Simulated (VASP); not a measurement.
# CSO (R3m) in VASP: single point with PBEsol+D3(BJ)

Aim: the single point of CSO with PBEsol+D3(BJ).

Program: VASP 6.6.1. These are calculated values, not measurements. Logs are shortened: lines on timing, memory, paths and dates and some standing lists are left out, and cuts for length are marked.

### Step 1. The cell of the first run

It takes space group R3m (No. 160, trigonal). The conventional cell has a = 6.588 Å, b = 6.588 Å, c = 6.071 Å, α = 90.00°, β = 90.00°, γ = 120.00°. Within 1.6 Å of C (site symmetry 3m) lie 1 O at 1.18 Å and 1 S at 1.56 Å. Within 2.1 Å of S (site symmetry 3m) lie 1 C at 1.56 Å. O (site symmetry 3m) has 1 C at 1.18 Å within 1.6 Å.

### Step 2. Single point, PBEsol+D3(BJ)

INCAR

```
ALGO = Normal
EDIFF = 1E-6
ENCUT = 600
GGA = PS
GGA_COMPAT = F
ISIF = 2
ISMEAR = 0
IVDW = 12
LASPH = T
LCHARG = F
LREAL = F
LWAVE = F
NBANDS = 15
NELM = 120
PREC = Accurate
SIGMA = 0.02
```

KPOINTS

```
k-points
0
Gamma
  6 6 6
```

POSCAR

```
CSO
1.0
    3.2939890256      1.9017854507      2.0235195782
   -3.2939890256      1.9017854507      2.0235195782
    0.0000000000     -3.8035709013      2.0235195782
C S O
1 1 1
Direct
    0.7977030000      0.7977030000      0.7977030000
    0.5410040000      0.5410040000      0.5410040000
    0.9914930000      0.9914930000      0.9914930000
```

Potentials or basis: VASP PAW PBE potentials, release 64 (C, S, O).

Launch:

```sh
$ cat potpaw_PBE.64/C/POTCAR potpaw_PBE.64/S/POTCAR potpaw_PBE.64/O/POTCAR > POTCAR
$ mpirun -np 1 vasp_std > vasp.out
```

OUTCAR:

```text
EDIFF = 1E-6
   ENCUT = 600
   GGA = PS
   ISIF = 2
   ISMEAR = 0
   IVDW = 12
   LASPH = T
   LREAL = F
   NELM = 120
   PREC = Accurate
 IVDW          = 12

 ion  position               nearest neighbor table
   1  0.798  0.798  0.798-   3 1.18   2 1.56
   2  0.541  0.541  0.541-   1 1.56
   3  0.991  0.991  0.991-   1 1.18

  LATTYP: Found a trigonal (rhomboedric) cell.
 ALAT       =     4.3083387848
 COS(alpha) =    -0.1691079086

  Lattice vectors:

 A1 = (   3.2939890256,   1.9017854507,   2.0235195782)
 A2 = (  -3.2939890256,   1.9017854507,   2.0235195782)
 A3 = (   0.0000000000,  -3.8035709013,   2.0235195782)

Analysis of symmetry for initial positions (statically):
=====================================================================
 Subroutine PRICEL returns:
 Original cell was already a primitive cell.

 Routine SETGRP: Setting up the symmetry group for a
 trigonal (rhombohedral) supercell.

 Subroutine GETGRP returns: Found  6 space group operations
 (whereof  6 operations were pure point group operations)
 out of a pool of 12 trial point group operations.

The static configuration has the point symmetry C_3v.

Analysis of symmetry for dynamics (positions and initial velocities):
=====================================================================
 Subroutine PRICEL returns:
 Original cell was already a primitive cell.

 Routine SETGRP: Setting up the symmetry group for a
 trigonal (rhombohedral) supercell.

 Subroutine GETGRP returns: Found  6 space group operations
 (whereof  6 operations were pure point group operations)
 out of a pool of 12 trial point group operations.

The dynamic configuration has the point symmetry C_3v.

 Subroutine INISYM returns: Found  6 space group operations
 (whereof  6 operations are pure point group operations),
 and found     1 'primitive' translations

----------------------------------------------------------------------------------------

                                     Primitive cell

  volume of cell :      76.0575

  direct lattice vectors                    reciprocal lattice vectors
     3.293989026  1.901785451  2.023519578     0.151791641  0.087636945  0.164729483
    -3.293989026  1.901785451  2.023519578    -0.151791641  0.087636945  0.164729483
     0.000000000 -3.803570901  2.023519578     0.000000000 -0.175273890  0.164729483

  length of vectors
     4.308338785  4.308338785  4.308338785     0.240534278  0.240534278  0.240534278

  position of ions in fractional coordinates (direct lattice)
     0.797703000  0.797703000  0.797703000
     0.541004000  0.541004000  0.541004000
     0.991493000  0.991493000  0.991493000

  ion indices of the primitive-cell ions
   primitive index   ion index
                 1           1
                 2           2
                 3           3

----------------------------------------------------------------------------------------

 KPOINTS: k-points

Automatic generation of k-mesh.
 Grid dimensions read from file:
 generate k-points for:    6    6    6

 Generating k-lattice:

  Cartesian coordinates                     Fractional coordinates (reciprocal lattice)
     0.025298607  0.014606157  0.027454914     0.166666667  0.000000000 -0.000000000
    -0.025298607  0.014606157  0.027454914     0.000000000  0.166666667 -0.000000000
     0.000000000 -0.029212315  0.027454914    -0.000000000 -0.000000000  0.166666667

  Length of vectors
     0.040089046  0.040089046  0.040089046

  Shift w.r.t. Gamma in fractional coordinates (k-lattice)
     0.000000000  0.000000000  0.000000000

 Subroutine IBZKPT returns following result:
 ===========================================

 Found     32 irreducible k-points:

 Following reciprocal coordinates:
            Coordinates               Weight
  0.000000  0.000000  0.000000      1.000000
  0.166667 -0.000000  0.000000      6.000000
  0.333333  0.000000 -0.000000      6.000000
  0.500000 -0.000000  0.000000      3.000000
  0.166667  0.166667  0.000000      6.000000
  0.333333  0.166667  0.000000     12.000000
[... 16 lines left out ...]
  0.500000  0.500000  0.166667      6.000000
 -0.333333  0.500000  0.166667     12.000000
 [... further k-points ...]
   k-points           NKPTS =     32   k-points in BZ     NKDIM =     32   number of bands    NBANDS=     15
   number of dos      NEDOS =    301   number of ions     NIONS =      3
   total plane-waves  NPLWV =  46656
   dimension x,y,z NGX =    36 NGY =   36 NGZ =   36
   dimension x,y,z NGXF=    72 NGYF=   72 NGZF=   72
   ions per type =               1   1   1
   NGX,Y,Z   is equivalent  to a cutoff of  13.89, 13.89, 13.89 a.u.
   NGXF,Y,Z  is equivalent  to a cutoff of  27.78, 27.78, 27.78 a.u.
 SYSTEM =  unknown system
   PREC   = accura    normal or accurate (medium, high low for compatibility)
   ISTART =      0    job   : 0-new  1-cont  2-samecut
   ICHARG =      2    charge: 1-file 2-atom 10-const
   ISPIN  =      1    spin polarized calculation?
   LNONCOLLINEAR =      F non collinear calculations
   LSORBIT =      F    spin-orbit coupling
   LASPH  =      T    aspherical Exc in radial PAW
   ENCUT  =  600.0 eV  44.10 Ry    6.64 a.u.   8.60  8.60  8.60*2*pi/ulx,y,z
   NELM   =    120;   NELMIN=  2; NELMDL= -5     # of ELM steps
   EDIFF  = 0.1E-05   stopping-criterion for ELM
   LREAL  =      F    real-space projection
   EDIFFG = 0.1E-04   stopping-criterion for IOM
   NSW    =      0    number of steps for IOM
   IBRION =     -1    ionic relax: 0-MD 1-quasi-New 2-CG
   NFREE  =      0    steps in history (QN), initial steepest desc. (CG)
   ISIF   =      2    stress and relaxation
   ISYM   =      2    0-nonsym 1-usesym 2-fastsym
   POTIM  = 0.5000    time-step for ionic-motion
   TEBEG  =    0.0;   TEEND  =   0.0 temperature during run
   PSTRESS=    0.0 pullay stress
   NELECT =      16.0000    total number of electrons
   NUPDOWN=      -1.0000    fix difference up-down
   EMIN   =  10.00;   EMAX   =-10.00  energy-range for DOS
   EFERMI =   0.00;   METHOD = LEGACY
   ISMEAR =     0;   SIGMA  =   0.02  broadening in eV -4-tet -1-fermi 0-gaus
   EFERMI_NEDOS =   21; number of points for ismear=-14 and -15
   IALGO  =     38    algorithm
   IMIX   =      4    mixing-type and parameters
     AMIX     =   0.40;   BMIX     =  1.00
     AMIX_MAG =   1.60;   BMIX_MAG =  1.00
  volume/ion in A,a.u.               =      25.35       171.09
  Fermi-wavevector in a.u.,A,eV,Ry     =   0.973645  1.839923 12.898118  0.947985
  Thomas-Fermi vector in A             =   2.104041
   LORBIT       =      0    0 simple, 1 ext, 2 COOP (PROOUT), +10 PAW based schemes
   GGA     = PS    functional components
   LHFCALC =     F    Hartree Fock is set to
   AEXX    =    0.0000 exact exchange contribution
   IVDW    =    12    specifies the selected vdW correction
   LEPSILON=     F    determine dielectric tensor
   LRPA    =     F    only Hartree local field effects (RPA)
 non-spin polarized calculation
 Gauss-broadening in eV      SIGMA  =   0.02
  energy-cutoff  :      600.00
  volume of cell :       76.06
 maximum number of plane-waves:      2579
 NGX is ok and might be reduce to    36
   NGX = 17   NGY = 17   NGZ = 17

 number of electron      15.9999999 magnetization

 Free energy of the ion-electron system (eV)
  ---------------------------------------------------
  ext. energy  EPLUGINS =         0.00000000
  ---------------------------------------------------
  free energy    TOTEN  =       -20.59620861 eV

  energy without entropy =      -20.59620861  energy(sigma->0) =      -20.59620861

 E-fermi :  -2.5853     XC(G=0):  -6.7992

 val. band max:       -2.6754747984   @ k =   0.5000  -0.0000   0.0000
 cond. band min:       2.2416578418   @ k =  -0.1667   0.1667   0.0000
 fundamental gap:      4.9171326402
 Fermi energy:        -2.5853008854

 k-point     1 :       0.0000    0.0000    0.0000
  band No.  band energies     occupation
      1     -23.7909      2.00000
      2     -15.9610      2.00000
      3      -9.0101      2.00000
      4      -6.7985      2.00000
      5      -6.7985      2.00000
      6      -6.6961      2.00000
      7      -2.8096      2.00000
      8      -2.8096      2.00000
      9       2.2797      0.00000
     10       2.2797      0.00000
     11       2.9407      0.00000
     12       5.9614      0.00000
     13       9.0086      0.00000
     14       9.0086      0.00000
     15      10.5122      0.00000

 k-point     2 :       0.1667   -0.0000    0.0000
  band No.  band energies     occupation
      1     -23.7887      2.00000
      2     -15.9585      2.00000
      3      -8.9305      2.00000
      4      -6.9159      2.00000
      5      -6.8018      2.00000
      6      -6.7660      2.00000
      7      -2.8883      2.00000
      8      -2.7767      2.00000
      9       2.3093      0.00000
     10       2.3720      0.00000
     11       3.4036      0.00000
     12       5.9417      0.00000
     13       8.4878      0.00000
     14       8.8651      0.00000
     15      10.1449      0.00000

 k-point     3 :       0.3333    0.0000   -0.0000
  band No.  band energies     occupation
      1     -23.7846      2.00000
      2     -15.9535      2.00000
      3      -8.7356      2.00000
      4      -7.2160      2.00000
      5      -6.8679      2.00000
      6      -6.8083      2.00000
      7      -3.0353      2.00000
      8      -2.7096      2.00000
      9       2.3681      0.00000
     10       2.6612      0.00000
     11       4.4268      0.00000
     12       5.9093      0.00000
     13       7.7533      0.00000
     14       7.8045      0.00000
     15      10.3186      0.00000
[... 343 lines left out ...]
 k-point    23 :       0.5000    0.5000    0.1667
  band No.  band energies     occupation
      1     -23.7753      2.00000
      2     -15.8935      2.00000
      3      -8.9274      2.00000
      4      -7.2390      2.00000
      5      -6.9692      2.00000
      6      -6.8546      2.00000
      7      -2.9289      2.00000
      8      -2.9108      2.00000
      9       2.4863      0.00000
     10       2.7171      0.00000
     11       4.6001      0.00000
     12       6.2720      0.00000
     13       7.6975      0.00000
     14       8.5469      0.00000
     15       9.6442      0.00000

 k-point    24 :      -0.3333    0.5000    0.1667
  band No.  band energies     occupation
      1     -23.7767      2.00000
      2     -15.9111      2.00000
      3      -8.7526      2.00000
      4      -7.2140      2.00000
      5      -7.0707      2.00000
      6      -6.9132      2.00000
      7      -3.0422      2.00000
      8      -2.8877      2.00000
      9       2.6078      0.00000
     10       2.8753      0.00000
     11       5.0136      0.00000
     12       6.2156      0.00000
     13       7.2871      0.00000
     14       7.8546      0.00000
     15       9.2258      0.00000

 [... further k-points ...]

------------------------ aborting loop because EDIFF is reached ----------------------------------------

 Edisp (eV)   -0.21069

 E8    (eV) :    -0.1110

  FORCE on cell =-STRESS in cart. coord.  units (eV):
  Direction    XX          YY          ZZ          XY          YZ          ZX
  --------------------------------------------------------------------------------------
  -------------------------------------------------------------------------------------
  Total      -0.30098    -0.30098    -0.80512    -0.00000    -0.00000     0.00000
  in kB      -6.34026    -6.34026   -16.96010    -0.00000    -0.00000     0.00000
  external pressure =       -9.88 kB  Pullay stress =        0.00 kB

 VOLUME and BASIS-vectors are now :
 -----------------------------------------------------------------------------
  energy-cutoff  :      600.00
  volume of cell :       76.06
      direct lattice vectors                 reciprocal lattice vectors
     3.293989026  1.901785451  2.023519578     0.151791641  0.087636945  0.164729483
    -3.293989026  1.901785451  2.023519578    -0.151791641  0.087636945  0.164729483
     0.000000000 -3.803570901  2.023519578     0.000000000 -0.175273890  0.164729483

 POSITION                                       TOTAL-FORCE (eV/Angst)
 -----------------------------------------------------------------------------------
      0.00000      0.00000      4.84250         0.000000      0.000000      0.118310
      0.00000      0.00000      3.28420         0.000000      0.000000      0.099946
      0.00000      0.00000      6.01892         0.000000     -0.000000     -0.218256
 -----------------------------------------------------------------------------------
    total drift:                                0.000000      0.000000     -0.000263

  FREE ENERGIE OF THE ION-ELECTRON SYSTEM (eV)
  ---------------------------------------------------
  free  energy   TOTEN  =       -20.8068981008 eV

  energy  without entropy=      -20.8068981008  energy(sigma->0) =      -20.80689810
```

Wall time 60 s (1 thread of Intel Xeon 8481C, shared host); peak memory 0.23 GiB.

What came out:

- Free energy: -20.8069 eV
- Pressure: -1.0 GPa
- Largest force: 0.218 eV/Å
- Band gap on the k mesh: 4.92 eV (least direct gap 5.06 eV)
- Dispersion energy per atom: -0.070 eV

Forces in eV/Å, atoms in the order of the input:
```
C    0.000  0.000  0.118
S    0.000  0.000  0.100
O    0.000  0.000 -0.218
```

Stress tensor (GPa, compression positive):
```
-0.63  0.00  0.00
 0.00 -0.63  0.00
 0.00  0.00 -1.70
```

Levels at points of the mesh, in eV from the valence-band top:
```tsv
k point	band 6	band 7	band 8	band 9	band 10	band 11
(0.00, 0.00, 0.00)	-4.02	-0.13	-0.13	4.96	4.96	5.62
(0.50, 0.00, 0.00)	-4.14	-0.43	0.00	5.07	5.50	7.99
(0.50, 0.50, 0.00)	-4.09	-0.18	-0.14	4.98	5.30	7.09
(0.50, 0.50, 0.50)	-4.45	-0.48	-0.48	5.70	5.70	7.63
```

Caveat: the PAW data sets were made with another functional, which shifts forces and pressure a little. A k mesh can miss the band edges.
